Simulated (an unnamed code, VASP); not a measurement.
**CaZrF6 (Fm-3m): VASP beside the unnamed code**

Wanted: the spread between two codes on one cell, functional and k mesh. The cell is taken from a series of runs on this material, whose earlier steps may have relaxed, scaled, displaced or heated it; both programs get it as it stands.

Program: the unnamed code. Level of theory: plane waves, with VASP 6.6.1 beside it; PBEsol. Results are calculated unless marked as measured.

### Step 1. The starting structure

It takes space group Fm-3m (No. 225, cubic). Conventional cell: a = 8.537 Å, b = 8.537 Å, c = 8.537 Å, α = 90.00°, β = 90.00°, γ = 90.00°. Ca has 6 F at 2.25 Å nearest. Nearest to Zr lie 6 F at 2.02 Å. Nearest to F lie 1 Zr at 2.02 Å and 1 Ca at 2.25 Å. Farther neighbours and most contacts between anions are not listed.

Coordinates:

```cif
data_structure
_symmetry_space_group_name_H-M 'Fm-3m'
_symmetry_Int_Tables_number 225
_cell_length_a 8.5367
_cell_length_b 8.5367
_cell_length_c 8.5367
_cell_angle_alpha 90.000
_cell_angle_beta 90.000
_cell_angle_gamma 90.000
_cell_volume 622.11
loop_
_atom_site_label
_atom_site_type_symbol
_atom_site_symmetry_multiplicity
_atom_site_Wyckoff_symbol
_atom_site_fract_x
_atom_site_fract_y
_atom_site_fract_z
_atom_site_occupancy
Ca1 Ca 4 b 0.50000 0.00000 0.00000 1
Zr1 Zr 4 a 0.00000 0.00000 0.00000 1
F1 F 24 e 0.23619 0.00000 0.00000 1
```

### Step 2. VASP: relaxation of cell and atoms, PBEsol

The relaxed volume is the usual yardstick between codes: in a stiff, nearly cubic crystal its relative difference is about their pressure difference at one cell divided by the bulk modulus.

Lines of VASP's logs that name or quote its potential files are left out.

Contents of INCAR:

```
SYSTEM = CaZrF6
PREC = Accurate
ENCUT = 600
EDIFF = 1E-07
NELM = 120
ISMEAR = -1
SIGMA = 0.01
LREAL = .FALSE.
ALGO = Normal
GGA = PS
NBANDS = 40
LASPH = .TRUE.
LORBIT = 11
LWAVE = .FALSE.
LCHARG = .FALSE.
ISIF = 3
IBRION = 2
NSW = 80
EDIFFG = -0.005
GGA_COMPAT = .FALSE.
NELMIN = 4
EFERMI = MIDGAP
KPAR = 2
```

Contents of POSCAR:

```
CaZrF6
1.0
    0.0000000000      4.2683500000      4.2683500000
    4.2683500000      0.0000000000      4.2683500000
    4.2683500000      4.2683500000      0.0000000000
Ca Zr F
1 1 6
Direct
    0.5000000000      0.5000000000      0.5000000000
    0.0000000000      0.0000000000      1.0000000000
    0.7638120703      0.2361879298      0.2361879297
    0.2361879298      0.7638120702      0.7638120702
    0.2361879298      0.7638120702      0.2361879297
    0.7638120703      0.2361879298      0.7638120702
    0.2361879298      0.2361879298      0.7638120702
    0.7638120703      0.7638120702      0.2361879297
```

Contents of KPOINTS:

```
Automatic mesh
0
Gamma
6 6 6
0 0 0
```

The projector-augmented-wave data sets are Ca_sv, Zr_sv and F (PBE family, release 64).

The run is started by

```console
mpirun -np 2 vasp_std
```

Numbers of over 12 decimals in the logs are rounded to 6 here.

The program printed:

```text
[banner, memory and clock lines left out]
running    2 mpi-ranks, on    1 nodes
 distrk:  each k-point on    1 cores,    2 groups
 distr:  one band on    1 cores,    1 groups

 POSCAR found type information on POSCAR CaZrF
 POSCAR found :  3 types and       8 ions
|                                                                             |
|               ----> ADVICE to this user running VASP <----                  |
|                                                                             |
|     You enforced a specific xc type in the INCAR file but a different       |
|     [... a line on the potential file left out ...]
|     I HOPE YOU KNOW WHAT YOU ARE DOING!                                     |
|                                                                             |

 LDA part: xc-table for (Slater+PW92), standard interpolation
 POSCAR, INCAR and KPOINTS ok, starting setup
 FFT: planning ... GRIDC
 FFT: planning ... GRID_SOFT
 FFT: planning ... GRID
 WAVECAR not read
 entering main loop
       N       E                     dE             d eps       ncg     rms          rms(c)
DAV:   1     0.701606481189E+03    0.70161E+03   -0.37035E+04  1280   0.170E+03
DAV:   2    -0.384581077304E+01   -0.70545E+03   -0.68723E+03  1656   0.437E+02
DAV:   3    -0.561798018401E+02   -0.52334E+02   -0.52118E+02  1600   0.128E+02
DAV:   4    -0.598937360610E+02   -0.37139E+01   -0.37106E+01  2280   0.213E+01
DAV:   5    -0.599354881744E+02   -0.41752E-01   -0.41749E-01  1552   0.254E+00    0.293E+01
DAV:   6    -0.535754923943E+02    0.63600E+01   -0.25467E+01  1400   0.327E+01    0.136E+01
DAV:   7    -0.536503114086E+02   -0.74819E-01   -0.26728E+00  1776   0.814E+00    0.697E+00
DAV:   8    -0.536851399479E+02   -0.34829E-01   -0.38408E-01  1576   0.423E+00    0.102E+00
DAV:   9    -0.536808105916E+02    0.43294E-02   -0.14110E-01  1576   0.216E+00    0.444E-01
DAV:  10    -0.536874549497E+02   -0.66444E-02   -0.29875E-02  1480   0.130E+00    0.320E-01
DAV:  11    -0.536869523009E+02    0.50265E-03   -0.54110E-03  1528   0.558E-01    0.146E-01
DAV:  12    -0.536876399464E+02   -0.68765E-03   -0.75779E-04  1440   0.179E-01    0.196E-02
DAV:  13    -0.536876456331E+02   -0.56867E-05   -0.49192E-05  1720   0.417E-02    0.701E-03
DAV:  14    -0.536876472001E+02   -0.15670E-05   -0.55836E-06  1864   0.122E-02    0.734E-03
DAV:  15    -0.536876468477E+02    0.35241E-06   -0.11087E-06  1544   0.723E-03    0.145E-03
DAV:  16    -0.536876468628E+02   -0.15043E-07   -0.10658E-07  1112   0.219E-03
   1 F= -.53687647E+02 E0= -.53687647E+02  d E =-.536876E+02
[...]
2 F= -.53688021E+02 E0= -.53688021E+02  d E =-.373858E-03
[...]
3 F= -.53689743E+02 E0= -.53689743E+02  d E =-.209617E-02
[...]
4 F= -.53690035E+02 E0= -.53690035E+02  d E =-.291600E-03
 trial-energy change:   -0.000292  1 .order   -0.000294   -0.000434   -0.000153
 step:   1.4334(harm=  1.3990)  dis= 0.00234  next Energy=   -53.690079 (dE=-0.336E-03)
 bond charge predicted
       N       E                     dE             d eps       ncg     rms          rms(c)
DAV:   1    -0.536905823729E+02   -0.54771E-03   -0.47121E-02  1304   0.140E+00    0.179E-01
DAV:   2    -0.536901483273E+02    0.43405E-03   -0.24263E-03  1664   0.279E-01    0.528E-02
DAV:   3    -0.536900752632E+02    0.73064E-04   -0.14364E-04  1872   0.890E-02    0.354E-02
DAV:   4    -0.536900696489E+02    0.56144E-05   -0.47934E-05  2064   0.350E-02    0.264E-02
DAV:   5    -0.536900737195E+02   -0.40706E-05   -0.45320E-06  1976   0.119E-02    0.606E-03
DAV:   6    -0.536900746853E+02   -0.96577E-06   -0.31444E-06  2128   0.903E-03    0.147E-03
DAV:   7    -0.536900747757E+02   -0.90478E-07   -0.13800E-07  1192   0.241E-03
   5 F= -.53690075E+02 E0= -.53690075E+02  d E =-.331741E-03
 curvature:  -0.74 expect dE=-0.527E-06 dE for cont linesearch -0.187E-06
 trial: gam= 0.00000 g(F)=  0.652E-06 g(S)=  0.652E-07 ort =-0.114E-04 (trialstep = 0.101E+01)
 search vector abs. value=  0.717E-06
 reached required accuracy - stopping structural energy minimisation
```

Parts of OUTCAR (step 2):

```text
ion  position               nearest neighbor table
   1  0.500  0.500  0.500-   4 2.25   7 2.25   5 2.25   6 2.25   3 2.25   8 2.25
   2  0.000  0.000  0.000-   3 2.02   5 2.02   6 2.02   8 2.02   7 2.02   4 2.02
   3  0.764  0.236  0.236-   2 2.02   1 2.25
   4  0.236  0.764  0.764-   2 2.02   1 2.25
   5  0.236  0.764  0.236-   2 2.02   1 2.25
   6  0.764  0.236  0.764-   2 2.02   1 2.25
   7  0.236  0.236  0.764-   2 2.02   1 2.25
   8  0.764  0.764  0.236-   2 2.02   1 2.25

  LATTYP: Found a face centered cubic cell.
 ALAT       =     8.5367000000

 Subroutine GETGRP returns: Found 48 space group operations
 (whereof 48 operations were pure point group operations)

The static configuration has the point symmetry O_h .

 Found     16 irreducible k-points:

   k-points           NKPTS =     16   k-points in BZ     NKDIM =     16   number of bands    NBANDS=     40

   dimension x,y,z NGX =    48 NGY =   48 NGZ =   48
   dimension x,y,z NGXF=    96 NGYF=   96 NGZF=   96

   ENCUT  =  600.0 eV  44.10 Ry    6.64 a.u.  12.06 12.06 12.06*2*pi/ulx,y,z

   NELECT =      64.0000    total number of electrons

 k-points in reciprocal lattice and weights: Automatic mesh
   0.00000000  0.00000000  0.00000000       0.005
   0.16666667  0.00000000  0.00000000       0.037
   0.33333333  0.00000000  0.00000000       0.037
   0.50000000  0.00000000  0.00000000       0.019
   0.16666667  0.16666667  0.00000000       0.028
   0.33333333  0.16666667  0.00000000       0.111
   0.50000000  0.16666667  0.00000000       0.111
  -0.33333333  0.16666667  0.00000000       0.111
  -0.16666667  0.16666667  0.00000000       0.056
[...]
-0.33333333  0.33333333  0.16666667       0.111
  -0.33333333  0.50000000  0.16666667       0.056

 average (electrostatic) potential at core
       1 -47.7321       2 -84.1621       3 -79.3728       4 -79.3728       5 -79.3728
       6 -79.3728       7 -79.3728       8 -79.3728

 E-fermi :  -0.1689

 k-point     1 :       0.0000    0.0000    0.0000
  band No.  band energies     occupation
    ...
     28      -4.1557      2.00000
     29      -4.1557      2.00000
     30      -3.6592      2.00000
     31      -3.6592      2.00000
     32      -3.6592      2.00000
     33       3.3214      0.00000
     34       3.3214      0.00000
     35       3.3214      0.00000
     36       3.9732      0.00000
     37       6.3153      0.00000
    ...

 k-point     2 :       0.1667    0.0000    0.0000
  band No.  band energies     occupation
    ...
     28      -4.1739      2.00000
     29      -4.1306      2.00000
     30      -3.7002      2.00000
     31      -3.7002      2.00000
     32      -3.6872      2.00000
     33       3.3717      0.00000
     34       3.3821      0.00000
     35       3.3821      0.00000
     36       4.2264      0.00000
     37       6.3522      0.00000
    ...

 k-point     3 :       0.3333    0.0000    0.0000
  band No.  band energies     occupation
    ...
     28      -4.1670      2.00000
     29      -4.0671      2.00000
     30      -3.8009      2.00000
     31      -3.8009      2.00000
     32      -3.7560      2.00000
     33       3.4734      0.00000
     34       3.5074      0.00000
     35       3.5074      0.00000
     36       4.9253      0.00000
     37       6.1859      0.00000
    ...

  Total       -0.0018980     -0.0018980     -0.0018980      0.0000000      0.0000000     -0.0000000
  in kB       -0.0197170     -0.0197170     -0.0197170      0.0000000      0.0000000     -0.0000000
  external PRESSURE =      -0.0197170 kB  Pullay stress =       0.0000000 kB

  energy-cutoff  :      600.00
  volume of cell :      154.23
      direct lattice vectors                 reciprocal lattice vectors
     0.000000000  4.256424402  4.256424402    -0.117469489  0.117469489  0.117469489
     4.256424402  0.000000000  4.256424402     0.117469489 -0.117469489  0.117469489
     4.256424402  4.256424402 -0.000000000     0.117469489  0.117469489 -0.117469489

 POSITION                                       TOTAL-FORCE (eV/Angst)
 -----------------------------------------------------------------------------------
      4.25642      4.25642      4.25642         0.000000      0.000000     -0.000000
      4.25642      0.00000      4.25642         0.000000      0.000000      0.000000
      2.01140      4.25642      4.25642        -0.001501      0.000000      0.000000
      6.50145      4.25642      4.25642         0.001501      0.000000     -0.000000
      4.25642      2.01140      4.25642         0.000000     -0.001501      0.000000
      4.25642      6.50145      4.25642         0.000000      0.001501     -0.000000
      4.25642      4.25642      2.01140         0.000000      0.000000     -0.001501
      4.25642      4.25642      6.50145         0.000000      0.000000      0.001501
 -----------------------------------------------------------------------------------
    total drift:                                0.000002     -0.000000     -0.000002

  FREE ENERGIE OF THE ION-ELECTRON SYSTEM (eV)
  ---------------------------------------------------
  free  energy   TOTEN  =       -53.6900747757 eV

  energy  without entropy=      -53.6900747757  energy(sigma->0) =      -53.69007478

 reached required accuracy - stopping structural energy minimisation

 total charge
# of ion       s       p       d       tot
------------------------------------------
    1        2.022   5.875   0.225   8.123
    2        2.184   6.084   1.329   9.597
    3        1.731   4.376   0.000   6.106
    4        1.731   4.376   0.000   6.106
    5        1.731   4.376   0.000   6.106
    6        1.731   4.376   0.000   6.106
    7        1.731   4.376   0.000   6.106
    8        1.731   4.376   0.000   6.106
--------------------------------------------------
tot         14.591  38.213   1.554  54.359

[... 3 further parts left out ...]
```

CONTCAR:

```
CaZrF6
   1.00000000000000
     0.0000000000000000    4.2564244020630939    4.2564244020630939
     4.2564244020630939    0.0000000000000000    4.2564244020630939
     4.2564244020630939    4.2564244020630939   -0.0000000000000000
  Ca              Zr              F
     1     1     6
Direct
     0.5000000000000000    0.5000000000000000    0.5000000000000000
     0.0000000000000000    1.0000000000000000    0.0000000000000000
     0.7637217136314151    0.2362782864685867    0.2362782863685849
     0.2362782864685867    0.7637217135314133    0.7637217135314133
     0.2362782864685867    0.7637217135314133    0.2362782863685849
     0.7637217136314151    0.2362782864685867    0.7637217135314133
     0.2362782864685867    0.2362782864685867    0.7637217135314133
     0.7637217136314151    0.7637217135314133    0.2362782863685849
```

[end of part 1 of 2]

[Lines on the potential files, build, host, timing and source positions are cut from VASP's logs without a mark.]

[Logs are printed without paths, hosts, clocks, repeated set-up lines and the standing remarks that a program may print on its own settings, such as how far it seeks lower states.]

[Hosts, paths, dates, database ids (printed as entryN), source tags and the programs' standing remarks are cut or masked in the printed files.]

[VASP runs that did not converge can be left out without a line of their own.]
